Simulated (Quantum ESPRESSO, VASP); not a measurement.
# The electron barrier of aluminium on n-type germanium: Schottky-Mott rule, complete pinning and metal-induced gap states

Current enters an n-type germanium device through a metal contact, and the barrier Φ that electrons meet there largely sets the contact resistance. Can a metal of low work function, such as aluminium, keep this barrier small, or does the semiconductor fix it whatever the metal? Three models are compared: no interface charge, complete pinning at the charge-neutrality level, and metal-induced gap states, which lie between the two.

| quantity | symbol | value | unit | origin |
| --- | --- | --- | --- | --- |
| work function of clean Al(111) | φ_M | 4.103 | eV | computed [1] |
| electron affinity of Ge | χ | 4 | eV | measured [2] |
| electronic permittivity | ε_∞ | 16 | – | measured [3] |
| coefficient of the empirical rule 1/S − 1 = a(ε∞ − 1)² | a | 0.1 | – | model parameter: Mönch's fit to many semiconductors |
| Ge: mean over the 5 × 5 × 5 mesh of the highest valence band, one for each pair of atoms (spin partners together), from the valence edge | ε̄_v | −2.344 | eV | computed [4] |
| Ge: mean over that mesh of the lowest conduction band, counted alike | ε̄_c | 2.296 | eV | computed [4] |
| Ge: computed gap (indirect; the conduction minimum is the lowest level among the points that the run sampled, mesh or path) | E_g^calc | 0.7482 | eV | computed [4] |
| Ge: measured gap | E_g | 0.66 | eV | measured [5] |
| Ge: mean of the two highest valence bands for each pair of atoms, the other common choice | ε̄_v2 | −2.895 | eV | computed [4] |

[1] Computed: Quantum ESPRESSO 7.5, plane-wave DFT, PBE, GBRV ultrasoft pseudopotentials.

[2] Measured: a printed reference work on physical constants and properties of common semiconductors; electron affinity of the solid; 300 K; Depends on surface.

[3] Measured: a printed reference work on physical constants and properties of common semiconductors; dielectric constant; 300 K.

[4] Computed: VASP 6.6.1, plane waves and PAW, Kohn-Sham DFT, HSE06, spin-orbit coupling.

[5] Measured: "Temperature-dependent photoluminescence in Ge: experiment and theory" (2020, arXiv:2003.00143); 295 K; photoluminescence lineshape fit; high-purity double-side polished wafer, mounted strain-free; Evaluated from Varshni curve hand-adjusted to match PL lineshapes; room-temperature value, model dependent.

## A student's solution

Without interface charge the vacuum levels line up, which gives the Schottky-Mott barrier:

Φ_SM = φ_M − χ = 4.103 eV − 4 eV = 0.103 eV

For the neutrality level I first shift the computed conduction bands rigidly, so that the gap agrees with the measured one:

Δ_s = E_g − E_g,calc = 0.66 eV − 0.7482 eV = −0.0882 eV

The neutrality level is the middle of the zone-averaged gap, counted from the valence edge:

E_N = ½(ε̄_v + ε̄_c + Δ_s) = ½(−2.344 + 2.296 − 0.0882) eV = −0.0681 eV

With complete pinning the Fermi level sits at E_N, so the barrier is

Φ_N = E_N = −0.0681 eV

The slope parameter follows from the empirical rule 1/S − 1 = a(ε∞ − 1)²:

S = 1/[1 + 0.1 × (16 − 1)²] = 0.0426

The barrier with gap states is then

Φ_Bn = Φ_N + S(Φ_SM − Φ_N) = −0.0681 eV + 0.0426 × (0.103 + 0.0681) eV = −0.0608 eV

The barrier is slightly negative, so aluminium should make an ohmic contact to n-type germanium.

## Tutor's comment: two barriers share one gap

The error is in the line Φ_N = E_N. The level E_N is counted up from the valence edge, whereas an electron barrier is counted down from the conduction edge to the Fermi level. What the student calculated is the hole barrier at complete pinning.

A sum would have shown it. The electron and hole barriers of one contact must add up to the gap, 0.66 eV. With the Fermi level at E_N the hole barrier is −0.0681 eV, and with the student's electron barrier of the same size the sum is −0.136 eV. The check works only if the hole barrier is counted independently; taking it as E_g − Φ forces the sum to come out right.

The picture contradicts itself as well. A negative electron barrier puts the Fermi level above the conduction edge, while the student's own E_N lies just below the valence edge.

## How the tails pull the Fermi level back

Metal states decay into the semiconductor at energies inside its gap. These tails are built from valence and conduction states, and they are neutral when filled up to E_N. The middle of the averaged gap is an estimate of that level.

Let the tails have density D per area and energy, and let their charge lie at a distance δ from the metal's countercharge. If the Fermi level stands above E_N, the barrier Φ is smaller than Φ_N = E_g − E_N, and the tails hold D(Φ_N − Φ) extra electrons per area. The resulting dipole raises the semiconductor bands against the metal:

Φ = φ_M − χ + (e²Dδ/ε₀ε_i)(Φ_N − Φ)

Here ε_i is the relative permittivity of the interface layer, and D is taken as constant in energy. Solving for Φ gives

Φ = Φ_N + S(φ_M − χ − Φ_N), with S = 1/(1 + e²Dδ/ε₀ε_i)

For S → 1 this is the Schottky-Mott rule, for S → 0 complete pinning. Both D and δ grow as the mean gap shrinks, and so does ε∞ − 1, by Penn's model. Strong polarizability therefore goes with strong pinning; the square in the rule for S, and its coefficient, are Mönch's fit to many semiconductors.

## The barriers counted from the right edge

The student's values of Φ_SM, Δ_s, E_N and S stand. The barrier for complete pinning becomes

Φ_N = E_g − E_N = 0.66 eV + 0.0681 eV = 0.728 eV

and with gap states

Φ_Bn = 0.728 eV + 0.0426 × (0.103 − 0.728) eV = 0.701 eV

The hole barrier of the same contact is

Φ_Bp = E_g − Φ_Bn = 0.66 eV − 0.701 eV = −0.0410 eV

It is also common to average the two highest valence bands instead of one. Complete pinning would then give

Φ_N′ = 0.66 eV − ½(−2.895 + 2.296 − 0.0882) eV = 1.00 eV

| step | symbol | value | unit |
| --- | --- | --- | --- |
| Ge: rigid shift of the conduction bands that gives the measured gap | Δ_s | −0.0882 | eV |
| Ge: neutrality level over the valence edge | E_N | −0.0681 | eV |
| barrier for pinning at the neutrality level | Φ_N | 0.728 | eV |
| the same if two valence bands are averaged, to show the weight of that choice | Φ_N' | 1.00 | eV |
| Schottky-Mott barrier | Φ_SM | 0.103 | eV |
| slope parameter | S | 0.0426 | – |
| barrier with gap states | Φ_Bn | 0.701 | eV |
| hole barrier of the same contact | Φ_Bp | −0.0410 | eV |

## Against the measured contact

| quantity | by hand | reference | unit | hand value less reference |
| --- | --- | --- | --- | --- |
| electron barrier, gap-state model | 0.701 | 0.48 (a) | eV | +0.221 |
| Schottky-Mott rule | 0.103 | 0.48 (a) | eV | −0.377 |
| complete pinning | 0.728 | 0.48 (a) | eV | +0.248 |

(a) Measured: a printed reference work on Schottky barrier heights of metal-semiconductor junctions; electron barrier, Al on n-type Ge; 300 K; metal contact on n-type semiconductor.

The reference is a single tabulated barrier, measured at 300 K and given here without a spread. The Schottky-Mott rule falls 0.377 eV below it, and the gap-state model lies 0.221 eV above it. The charged tails thus correct the simple rule in the right direction, but too far.

The slope parameter cannot be the main cause. To bring the barrier down to the measured value with Φ_N unchanged, S would have to be about 0.4, some ten times the value used. The work function and the electron affinity matter even less here, since an error of 0.2 eV in either moves Φ_Bn by less than 0.01 eV.

Within the model, that leaves the neutrality level. The measured barrier puts the Fermi level 0.18 eV above the valence edge, whereas the band average puts E_N below that edge. The choice between one and two valence bands alone moves the pinned barrier by nearly 0.3 eV, more than the whole miss, and the second choice makes the agreement worse. Part of the difference may also lie with the reference. Reactions, defects and surface preparation shift real barriers, and a single entry does not show by how much. Another contact between the same two materials could give a smaller or a larger miss.

The negative hole barrier also marks a limit of the model. With the Fermi level inside the valence band, ordinary band states take up charge along with the tails, and a constant D no longer describes the interface.

For the contact engineer the answer is that aluminium's low work function does not secure a small barrier. With the S found here, lowering the barrier by 0.1 eV through the choice of metal would take a change of more than 2 eV in work function. This fits the well-known behaviour of germanium contacts, whose Fermi level stays near the valence edge for very different metals. The model gets this strong pinning right, but its barrier height, judged by one tabulated contact and by the weight of the band choice, is good only to a few tenths of an eV.

## The input that limits the accuracy

The limiting input is E_N. At fixed gap the barrier follows it almost one to one, with opposite sign:

dΦ_Bn/dE_N = −(1 − S) ≈ −0.96

Each band mean enters E_N with a factor of one half. An error of 0.1 eV in one of them thus shifts the barrier by about 0.05 eV, and the same error in both by about 0.1 eV. How large the mesh error really is remains open, since the means were taken on the 5 × 5 × 5 mesh alone. What the tables do show is the weight of the band choice, which moves the pinned barrier by 1.00 − 0.728 = 0.27 eV. Meeting the tabulated 0.48 eV would take a neutrality level somewhat more than 0.2 eV higher, and a different measured barrier would change that shift almost one to one.

Measured cost of this study's runs, whether or not they are used above, on shared hosts:

| program | run | level | formula | atoms | k-mesh | cutoff | hardware | runs | wall time |
| --- | --- | --- | --- | --- | --- | --- | --- | --- | --- |
| Quantum ESPRESSO's pw.x | relaxation of atoms | PBE | Al | 5 | 12×12×1 | 40 Ry | 2 MPI ranks of Arm Neoverse N1 | 1 | 2.3 min |
| Quantum ESPRESSO's pw.x | SCF | PBE | Al | 5 | 12×12×1 | 40 Ry | 2 MPI ranks of Arm Neoverse N1 | 1 | 51 s |
| Quantum ESPRESSO's pp.x | post-processing | PBE | Al | 5 | – | – | 2 MPI ranks of Arm Neoverse N1 | 1 | 3.1 s |
| VASP | relaxation of atoms | LDA | Ge | 2 | 6×6×6 | 360 eV | 8 MPI ranks of Intel Xeon 6975P-C (Granite Rapids) | 1 | not given |
| VASP | SCF and bands | PBE | Ge | 2 | 6×6×6 | 360 eV | 8 MPI ranks of Intel Xeon 6975P-C (Granite Rapids) | 1 | not given |
| VASP | SCF and bands | r2SCAN | Ge | 2 | 6×6×6 | 360 eV | 8 MPI ranks of Intel Xeon 6975P-C (Granite Rapids) | 1 | not given |
| VASP | cell relaxation | LDA | Ge | 2 | 6×6×6 | 450 eV | 8 MPI ranks of Intel Xeon 6975P-C (Granite Rapids) | 2 | not given |
| VASP | SCF and bands | LDA | Ge | 2 | 6×6×6 | 360 eV | 8 MPI ranks of Intel Xeon 6975P-C (Granite Rapids) | 1 | not given |
| VASP | SCF and bands | r2SCAN, spin-orbit | Ge | 2 | 6×6×6 | 360 eV | 8 MPI ranks of Intel Xeon 6975P-C (Granite Rapids) | 1 | not given |
| VASP | SCF and bands | HSE06 | Ge | 2 | 5×5×5 | 360 eV | 8 MPI ranks of Intel Xeon 6975P-C (Granite Rapids) | 1 | not given |
| VASP | SCF and bands | HSE06, spin-orbit | Ge | 2 | 5×5×5 | 360 eV | 8 MPI ranks of Intel Xeon 6975P-C (Granite Rapids) | 1 | not given |

Each time is that of one step. Some steps read the files of earlier runs, which need not all be listed here.

[Starting structures of one or more of these runs were taken from the Crystallography Open Database.]
